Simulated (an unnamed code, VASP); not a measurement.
# Cross-check of FeBiO3 between VASP and the unnamed code, part 3 of 3

Aim: how closely do two programs agree when they are given the same cell, functional and k mesh? The cell is taken from a series of runs on this material, whose earlier steps may have relaxed, scaled, displaced or heated it; both programs get it as it stands.

VASP 6.6.1 and the unnamed code.

So far: Set-up; the unnamed code: dielectric response, PBEsol, DFT+U; VASP: dielectric response, PBEsol, DFT+U.

## Step 3: VASP: dielectric response, PBEsol, DFT+U (continued)

Level of this step: PBEsol, DFT+U (Fe d 5.3 eV), spin-polarised from an antiferromagnetic start; plane waves and PAW (Bi_d, Fe, O) (VASP).

Numbers of over 12 decimals in the logs are rounded to 6 here.

From OUTCAR (step 3):

```text
ion  position               nearest neighbor table
   1  0.500  0.500  0.500-  10 2.31   9 2.31   8 2.31   6 2.52   5 2.52   7 2.52   3 3.07   4 3.31
                             4 3.31   4 3.31
   2  0.000  0.000  0.000-   6 2.31   5 2.31   7 2.31  10 2.52   9 2.52   8 2.52   4 3.07   3 3.31
                             3 3.31   3 3.31
   3  0.279  0.279  0.279-   5 1.94   7 1.94   6 1.94   8 2.12   9 2.12  10 2.12   1 3.07   2 3.31
                             2 3.31   2 3.31
   4  0.779  0.779  0.779-   9 1.94   8 1.94  10 1.94   7 2.12   5 2.12   6 2.12   2 3.07   1 3.31
                             1 3.31   1 3.31
   5  0.558  0.103  0.977-   3 1.94   4 2.12   2 2.31   1 2.52
   6  0.103  0.977  0.558-   3 1.94   4 2.12   2 2.31   1 2.52
   7  0.977  0.558  0.103-   3 1.94   4 2.12   2 2.31   1 2.52
   8  0.058  0.477  0.603-   4 1.94   3 2.12   1 2.31   2 2.52
   9  0.603  0.058  0.477-   4 1.94   3 2.12   1 2.31   2 2.52
  10  0.477  0.603  0.058-   4 1.94   3 2.12   1 2.31   2 2.52

  LATTYP: Found a trigonal (rhomboedric) cell.
 ALAT       =     5.6367594146
 COS(alpha) =     0.5086831894

 Subroutine GETGRP returns: Found  6 space group operations
 (whereof  3 operations were pure point group operations)

The static configuration has the point symmetry C_3 .
 The point group associated with its full space group is C_3v.

 Found     19 irreducible k-points:

   k-points           NKPTS =     19   k-points in BZ     NKDIM =     19   number of bands    NBANDS=     56

   dimension x,y,z NGX =    42 NGY =   42 NGZ =   42
   dimension x,y,z NGXF=    84 NGYF=   84 NGZF=   84

   ENCUT  =  520.0 eV  38.22 Ry    6.18 a.u.  10.48 10.48 10.48*2*pi/ulx,y,z

   NELECT =      82.0000    total number of electrons

 k-points in reciprocal lattice and weights: Automatic mesh
   0.00000000  0.00000000  0.00000000       0.008
   0.20000000  0.00000000  0.00000000       0.048
   0.40000000 -0.00000000 -0.00000000       0.048
   0.20000000  0.20000000  0.00000000       0.048
   0.40000000  0.20000000 -0.00000000       0.096
  -0.40000000  0.20000000  0.00000000       0.096
  -0.20000000  0.20000000  0.00000000       0.048
   0.40000000  0.40000000 -0.00000000       0.048
  -0.40000000  0.40000000  0.00000000       0.048
[...]
0.40000000  0.40000000  0.40000000       0.016
  -0.40000000  0.40000000  0.40000000       0.048

atom =   3  type =  2  l = 2

 onsite density matrix

spin component  1

  1.0125 -0.0193  0.0000 -0.0289  0.0000
 -0.0193  1.0292  0.0000 -0.0000 -0.0289
  0.0000  0.0000  0.9846  0.0000  0.0000
 -0.0289 -0.0000  0.0000  1.0292  0.0193
  0.0000 -0.0289  0.0000  0.0193  1.0125

spin component  2

  0.1609 -0.0549  0.0000 -0.0792  0.0000
 -0.0549  0.2058 -0.0000  0.0000 -0.0792
  0.0000 -0.0000  0.0845  0.0000  0.0000
 -0.0792  0.0000  0.0000  0.2058  0.0549
  0.0000 -0.0792  0.0000  0.0549  0.1609

 occupancies and eigenvectors

  o =  0.0845  v =  0.0000  0.0000  0.0000  0.0000  0.0000  0.1939  0.5827 -0.0000 -0.2166  0.7589      0.0000  0.0000  0.0000  0.0000  0.0000  0.0000  0.0000  0.0000  0.0000  0.0000
  o =  0.0845  v =  0.0000  0.0000  0.0000  0.0000  0.0000  0.7589  0.2166 -0.0000  0.5827 -0.1939      0.0000  0.0000  0.0000  0.0000  0.0000  0.0000  0.0000  0.0000  0.0000  0.0000
  o =  0.0845  v =  0.0000  0.0000  0.0000  0.0000  0.0000  0.0000  0.0000  1.0000 -0.0000  0.0000      0.0000  0.0000  0.0000  0.0000  0.0000  0.0000  0.0000  0.0000  0.0000  0.0000
  o =  0.2823  v =  0.0000  0.0000  0.0000  0.0000  0.0000 -0.5812  0.1888  0.0000  0.7602  0.2205      0.0000  0.0000  0.0000  0.0000  0.0000  0.0000  0.0000  0.0000  0.0000  0.0000
  o =  0.2823  v =  0.0000  0.0000  0.0000  0.0000  0.0000  0.2205 -0.7602  0.0000  0.1888  0.5812      0.0000  0.0000  0.0000  0.0000  0.0000  0.0000  0.0000  0.0000  0.0000  0.0000
  o =  0.9846  v = -0.0000 -0.0000  1.0000  0.0000 -0.0000  0.0000  0.0000  0.0000  0.0000  0.0000      0.0000  0.0000  0.0000  0.0000  0.0000  0.0000  0.0000  0.0000  0.0000  0.0000
  o =  0.9851  v =  0.1890  0.5829  0.0000 -0.2091  0.7621  0.0000  0.0000  0.0000  0.0000  0.0000      0.0000  0.0000  0.0000  0.0000  0.0000  0.0000  0.0000  0.0000  0.0000  0.0000
  o =  0.9851  v =  0.7621  0.2091  0.0000  0.5829 -0.1890  0.0000  0.0000  0.0000  0.0000  0.0000      0.0000  0.0000  0.0000  0.0000  0.0000  0.0000  0.0000  0.0000  0.0000  0.0000
  o =  1.0566  v = -0.5813  0.1832  0.0000  0.7635  0.2135  0.0000  0.0000  0.0000  0.0000  0.0000      0.0000  0.0000  0.0000  0.0000  0.0000  0.0000  0.0000  0.0000  0.0000  0.0000
[...]
40       4.8594      1.00000
     41       5.1271      1.00000
     42       7.9986      0.00000
     43       8.1319      0.00000
     44       8.2954      0.00000
     45       8.7023      0.00000
     46       8.7948      0.00000
    ...

  Total       -3.0857177     -3.0857177     -1.8690825      0.0000000     -0.0000000      0.0000000
  in kB      -39.5570836    -39.5570836    -23.9605372      0.0000000     -0.0000000      0.0000000
  external PRESSURE =     -34.3582348 kB  Pullay stress =       0.0000000 kB

  energy-cutoff  :      520.00
  volume of cell :      124.98
      direct lattice vectors                 reciprocal lattice vectors
     2.793800000  1.613001182  4.622333333     0.178967714  0.103327058  0.072113651
    -2.793800000  1.613001182  4.622333333    -0.178967714  0.103327058  0.072113651
     0.000000000 -3.226002364  4.622333333     0.000000000 -0.206654116  0.072113651

 POSITION                                       TOTAL-FORCE (eV/Angst)
 -----------------------------------------------------------------------------------
      0.00000      0.00000      6.93350         0.000000     -0.000000     -0.082925
      0.00000      0.00000      0.00000         0.000000     -0.000000     -0.082925
      0.00000      0.00000      3.86612         0.000000      0.000000      0.252004
      0.00000      0.00000     10.79962         0.000000      0.000000      0.252004
      1.27118     -2.08561      7.56722         0.300406      0.281099     -0.056360
     -2.44178     -0.05807      7.56722         0.093236     -0.400709     -0.056360
      1.17060      2.14368      7.56722        -0.393642      0.119610     -0.056360
     -1.17060     -1.08232      5.25606         0.393642      0.119610     -0.056360
      1.52262     -0.47261      5.25606        -0.300406      0.281099     -0.056360
     -0.35202      1.55493      5.25606        -0.093236     -0.400709     -0.056360
 -----------------------------------------------------------------------------------
    total drift:                                0.000000      0.000000      0.001134

 MACROSCOPIC STATIC DIELECTRIC TENSOR (including local field effects in DFT)
 ------------------------------------------------------
           7.753252     0.000000     0.000000
           0.000000     7.753252     0.000000
           0.000000     0.000000     6.948987
 ------------------------------------------------------

 PIEZOELECTRIC TENSOR (including local field effects)  for field in x, y, z        (C/m^2)
          XX          YY          ZZ          XY          YZ          ZX
  --------------------------------------------------------------------------------
  x    -0.00000     0.00000     0.00000     0.11288     0.00000     0.23995
  y     0.11288    -0.11288     0.00000     0.00000     0.23995     0.00000
  z    -0.11960    -0.11960     0.51357     0.00000     0.00000     0.00000

 BORN EFFECTIVE CHARGES (including local field effects) (in |e|, cummulative output)
 ---------------------------------------------------------------------------------
 ion    1
    1     4.89789    -0.21897    -0.00000
    2     0.21897     4.89789     0.00000
    3     0.00000     0.00000     4.34882
 ion    2
    1     4.89789     0.21897     0.00000
    2    -0.21897     4.89789     0.00000
    3     0.00000     0.00000     4.34882
 ion    3
    1     4.03759    -0.09456     0.00000
    2     0.09456     4.03759     0.00000
    3     0.00000     0.00000     3.51085
 ion    4
    1     4.03759     0.09456     0.00000
    2    -0.09456     4.03759     0.00000
    3     0.00000     0.00000     3.51085
 ion    5
    1    -3.26326    -0.42030    -0.16396
    2    -0.20371    -2.69373     0.59505
    3    -0.08831     0.66961    -2.61989
 ion    6
    1    -2.56591    -0.19891     0.59730
    2     0.01768    -3.39108    -0.15553
    3     0.62405    -0.25833    -2.61989
 ion    7
    1    -3.10632     0.29432    -0.43335
    2     0.51091    -2.85067    -0.43951
    3    -0.53574    -0.41128    -2.61989
 ion    8
    1    -3.10632    -0.29432     0.43335
    2    -0.51091    -2.85067    -0.43951
    3     0.53574    -0.41128    -2.61989
 ion    9
    1    -3.26326     0.42030     0.16396
    2     0.20371    -2.69373     0.59505
    3     0.08831     0.66961    -2.61989
 ion   10
    1    -2.56591     0.19891    -0.59730
    2    -0.01768    -3.39108    -0.15553
    3    -0.62405    -0.25833    -2.61989

 magnetization (x)
# of ion       s       p       d       tot
------------------------------------------
    1        0.001  -0.005   0.000  -0.003
    2       -0.001   0.005  -0.000   0.003
    3        0.010   0.016   4.242   4.269
    4       -0.010  -0.016  -4.242  -4.269
    5        0.001   0.041   0.000   0.042
    6        0.001   0.041   0.000   0.042
    7        0.001   0.041   0.000   0.042
    8       -0.001  -0.041   0.000  -0.042
    9       -0.001  -0.041   0.000  -0.042
   10       -0.001  -0.041   0.000  -0.042
--------------------------------------------------
tot          0.000   0.000   0.000   0.000
```

## Step 4: Differences

Known differences besides the potentials themselves: VASP starts from the moments at which the unnamed code ended; U acts on the PAW sphere in VASP and on atomic orbitals in the unnamed code, so only states and trends compare; fixed occupations in the unnamed code, narrow Gaussian smearing in VASP; the data sets hold 98 valence electrons in the unnamed code (NC files) and 82 in VASP; the cutoff is 1224.51 eV in the unnamed code and 520 eV in VASP; site moments are counted in spheres of each program's own size. Total energies have different zeros and are not compared.

Compared:

| quantity | unnamed code | VASP | difference |
| --- | --- | --- | --- |
| moment on Fe3 (μB) | 3.85 | 4.27 | -0.42 |
| moment on Fe4 (μB) | -3.85 | -4.27 | +0.42 |
| ε∞ xx | 7.68 | 7.75 | -0.91 % |
| ε∞ yy | 7.68 | 7.75 | -0.91 % |
| ε∞ zz | 6.91 | 6.95 | -0.51 % |

## Step 5: unnamed code: single point, PBEsol, DFT+U

With cell and atoms fixed, the geometry can't cause a difference; cores, projectors, grids and the points listed under the comparison can.

The cell is taken from a series of runs on this material, whose earlier steps may have relaxed, scaled, displaced or heated it; both programs get it as it stands.

Input file input.yaml:

```yaml
crystal:
  lattice:
    - [2.7938, 1.6130011821, 4.6223333333]
    - [-2.7938, 1.6130011821, 4.6223333333]
    - [0.0, -3.2260023641, 4.6223333333]
  atoms:
    - { symbol: Bi, position: [0.5, 0.5, 0.5] }
    - { symbol: Bi, position: [0.0, 0.0, 0.0] }
    - { symbol: Fe, position: [0.2788, 0.2788, 0.2788], spin: 3.0 }
    - { symbol: Fe, position: [0.7788, 0.7788, 0.7788], spin: -3.0 }
    - { symbol: O, position: [0.5577, 0.1027, 0.9767] }
    - { symbol: O, position: [0.1027, 0.9767, 0.5577] }
    - { symbol: O, position: [0.9767, 0.5577, 0.1027] }
    - { symbol: O, position: [0.0577, 0.4767, 0.6027] }
    - { symbol: O, position: [0.6027, 0.0577, 0.4767] }
    - { symbol: O, position: [0.4767, 0.6027, 0.0577] }
magnetization:
  spin_polarized: true
kpoints:
  mp_grid: { grid: [5, 5, 5] }
  band_path:
    path:
      - [[0.0, 0.0, 0.0], [0.5, 0.0, 0.0], [0.5, 0.24784789, -0.24784789]]
      - [[0.75215211, 0.5, 0.24784789], [0.5, 0.5, 0.5], [0.0, 0.0, 0.0], [0.37392394, 0.0, -0.37392394]]
      - [[0.62607606, 0.37392394, 0.0], [0.5, 0.5, 0.0], [0.62607606, 0.62607606, 0.24784789], [0.5, 0.5, 0.5]]
      - [[0.5, 0.0, 0.0], [0.75215211, 0.37392394, 0.37392394]]
    npoints: 6
scf:
  occupations: { method: gaussian, width: 0.02 }
  n_extra_bands: 14
hamiltonian:
  xc: pbesol
  pseudopotentials: { kind: nc }
  hubbard: [{ species: Fe, l: d, u_eff: 5.3 }]
output:
  optics:
    e_range: [0, 7]
    de: 0.025
    sigma: 0.1
    nscf_kmesh: { grid: [6, 6, 6] }
    kdotp_interpolation: "on"
    bands: { spectra_wanted_up_to: 7 }
  write_bands: true
```

Started as:

```console
dft run input.yaml --threads 4 --pin off --max-ram 16384MiB --backend cpu --events-out ev --progress --plain --runs-dir out
```

What it wrote:

```text
[...]
Crystal: 10 atoms, lattice volume = 124.981 Å³
Basis set: ecut = 1224.512381 eV, 12135 PW (Γ)
Bands: 63, of which v1, the nominal top of the filled ones, is band 49 counted from 1 (48 counted from 0)
Symmetry: 3 space group operations
[...]
k-points: 23 of 125 (time reversal used)
[...]
Starting moments: Σ|m| = 6 μB on 2 of 10 sites
[...]
k-point 1 ↑: bands = [... 45 lower, 10.0503, 10.2537, 10.3409, 10.6036, 13.6444, 13.6997, 13.7564, 14.5239, ... 10 higher]
  k-point 2 ↑: bands = [... 45 lower, 10.0015, 10.2321, 10.4295, 10.6608, 13.5748, 13.7050, 13.8631, 14.2442, ... 10 higher]
  k-point 22 ↓: bands = [... 45 lower, 9.8198, 10.4430, 10.6200, 10.7435, 13.5330, 13.7278, 13.7920, 14.1902, ... 10 higher]
Occupation matrices written to <dir>
[key lines of the parts left out:]
SCF converged after 17 iterations
Magnetization: 0.0000 μB (49.0000 up, 49.0000 down)
Free energy (F): -13946.813311 eV
Fermi energy:    12.147118 eV
```

Run time: 6.7 min. Hardware: 4 threads of Intel Xeon Platinum 8488C (Sapphire Rapids), shared host; peak memory 6.9 GiB.

## Step 6: VASP: single point, PBEsol, DFT+U

The same cell, functional, mesh and smearing now go to VASP, with its own data sets and cutoff.

Input file INCAR:

```
SYSTEM = FeBiO3
PREC = Accurate
ENCUT = 520
EDIFF = 1E-06
NELM = 100
ISMEAR = 0
SIGMA = 0.02
LREAL = .FALSE.
ALGO = Normal
GGA = PS
NBANDS = 56
ISPIN = 2
MAGMOM = -0 0 3.85 -3.85 0.04 0.04 0.04 -0.04 -0.04 -0.04
LDAU = .TRUE.
LDAUTYPE = 2
LDAUL = -1 2 -1
LDAUU = 0 5.3 0
LDAUJ = 0 0 0
LDAUPRINT = 1
LASPH = .TRUE.
LMAXMIX = 4
LORBIT = 11
LWAVE = .FALSE.
LCHARG = .FALSE.
KPAR = 4
ISIF = 2
```

Input file POSCAR:

```
FeBiO3
1.0
    2.7938000000      1.6130011821      4.6223333333
   -2.7938000000      1.6130011821      4.6223333333
    0.0000000000     -3.2260023641      4.6223333333
Bi Fe O
2 2 6
Direct
    0.5000000000      0.5000000000      0.5000000000
    0.0000000000      0.0000000000      0.0000000000
    0.2788000000      0.2788000000      0.2788000000
    0.7788000000      0.7788000000      0.7788000000
    0.5577000000      0.1027000000      0.9767000000
    0.1027000000      0.9767000000      0.5577000000
    0.9767000000      0.5577000000      0.1027000000
    0.0577000000      0.4767000000      0.6027000000
    0.6027000000      0.0577000000      0.4767000000
    0.4767000000      0.6027000000      0.0577000000
```

Input file KPOINTS:

```
Automatic mesh
0
Gamma
5 5 5
0 0 0
```

The projector-augmented-wave data sets are Bi_d, Fe and O (PBE family, release 64).

Started as:

```console
mpirun -np 4 vasp_std
```

What it wrote:

```text
[banner, memory and clock lines left out]
running    4 mpi-ranks, on    1 nodes
[...]
[... a notice as in an earlier step ...]

 LDA part: xc-table for (Slater+PW92), standard interpolation
 POSCAR, INCAR and KPOINTS ok, starting setup
[...]
entering main loop
       N       E                     dE             d eps       ncg     rms          rms(c)
DAV:   1     0.111780792125E+04    0.11178E+04   -0.38153E+04  4256   0.181E+03
DAV:   2     0.133516765814E+03   -0.98429E+03   -0.91450E+03  4288   0.530E+02
[... 6 cycles as in an earlier step ...]
DAV:   9    -0.661110266311E+02    0.80762E-01   -0.63229E-01  5568   0.117E+01    0.697E+00
[... 3 cycles as in an earlier step ...]
DAV:  13    -0.661231525425E+02   -0.11530E-02   -0.81097E-03  5288   0.492E-01    0.112E-01
[... 1 cycle as in an earlier step ...]
DAV:  15    -0.661232598960E+02   -0.48879E-04   -0.19271E-04  5984   0.105E-01    0.571E-02
DAV:  16    -0.661232535695E+02    0.63264E-05   -0.23922E-05  6088   0.386E-02    0.143E-02
DAV:  17    -0.661232514745E+02    0.20950E-05   -0.42704E-06  4544   0.231E-02    0.139E-02
DAV:  18    -0.661232512225E+02    0.25197E-06   -0.92402E-07  3080   0.102E-02
   1 F= -.66123251E+02 E0= -.66123251E+02  d E =-.308186E-19  mag=    -0.0000
```

Parts of OUTCAR (step 6):

```text
  Total       -3.0814350     -3.0814350     -1.8648737      0.0000000     -0.0000000      0.0000000
  in kB      -39.5021813    -39.5021813    -23.9065824      0.0000000     -0.0000000      0.0000000
  external PRESSURE =     -34.3036483 kB  Pullay stress =       0.0000000 kB

 POSITION                                       TOTAL-FORCE (eV/Angst)
 -----------------------------------------------------------------------------------
      0.00000      0.00000      6.93350        -0.000000     -0.000000     -0.082917
      0.00000      0.00000      0.00000        -0.000000     -0.000000     -0.082917
      0.00000      0.00000      3.86612        -0.000000      0.000000      0.251945
      0.00000      0.00000     10.79962        -0.000000      0.000000      0.251945
      1.27118     -2.08561      7.56722         0.300110      0.280648     -0.056343
     -2.44178     -0.05807      7.56722         0.092993     -0.400226     -0.056343
      1.17060      2.14368      7.56722        -0.393103      0.119579     -0.056343
     -1.17060     -1.08232      5.25606         0.393103      0.119579     -0.056343
      1.52262     -0.47261      5.25606        -0.300110      0.280648     -0.056343
     -0.35202      1.55493      5.25606        -0.092993     -0.400226     -0.056343
 -----------------------------------------------------------------------------------
    total drift:                                0.000000      0.000000      0.000142

  FREE ENERGIE OF THE ION-ELECTRON SYSTEM (eV)
  ---------------------------------------------------
  free  energy   TOTEN  =       -66.1232512225 eV

  energy  without entropy=      -66.1232512225  energy(sigma->0) =      -66.12325122

 magnetization (x)
# of ion       s       p       d       tot
------------------------------------------
    1        0.001  -0.005   0.000  -0.003
    2       -0.001   0.005  -0.000   0.003
    3        0.010   0.016   4.242   4.269
    4       -0.010  -0.016  -4.242  -4.269
    5        0.001   0.041   0.000   0.042
    6        0.001   0.041   0.000   0.042
    7        0.001   0.041   0.000   0.042
    8       -0.001  -0.041   0.000  -0.042
    9       -0.001  -0.041   0.000  -0.042
   10       -0.001  -0.041   0.000  -0.042
--------------------------------------------------
tot          0.000   0.000  -0.000  -0.000

[... 2 parts as in an earlier step ...]

[... 1 further part left out ...]
[key lines of the parts left out:]
E-fermi :   5.4220
```

The run ends at a pressure of -3.43 GPa, with forces up to 0.41 eV/Å.

## Step 7: Comparison

Both answers:

| quantity | unnamed code | VASP | difference |
| --- | --- | --- | --- |
| gap on the k mesh (eV) | 2.645 | 2.591 | +0.054 |
| moment on Fe3 (μB) | 3.85 | 4.27 | -0.42 |
| moment on Fe4 (μB) | -3.85 | -4.27 | +0.42 |

A gap on the mesh is an upper bound, since the band edges may lie between its points; neither run holds spin-orbit coupling, which can move the band edges of a compound of Bi.

## Step 8: Summary of results

* difference in ε∞ xx (dielectric response, PBEsol, DFT+U): -0.91 %
* difference in gap on the k mesh (single point, PBEsol, DFT+U): 0.054 eV

The difference in gap on the k mesh is 0.054 eV (single point, PBEsol, DFT+U). How closely two codes agree says nothing of how well the functional describes the real material.

[Lines on the potential files, build, host, timing and source positions are cut from VASP's logs without a mark.]

[Logs are printed without paths, hosts, clocks, repeated set-up lines and the standing remarks that a program may print on its own settings, such as how far it seeks lower states.]

[Hosts, paths, dates, database ids (printed as entryN), source tags and the programs' standing remarks are cut or masked in the printed files.]
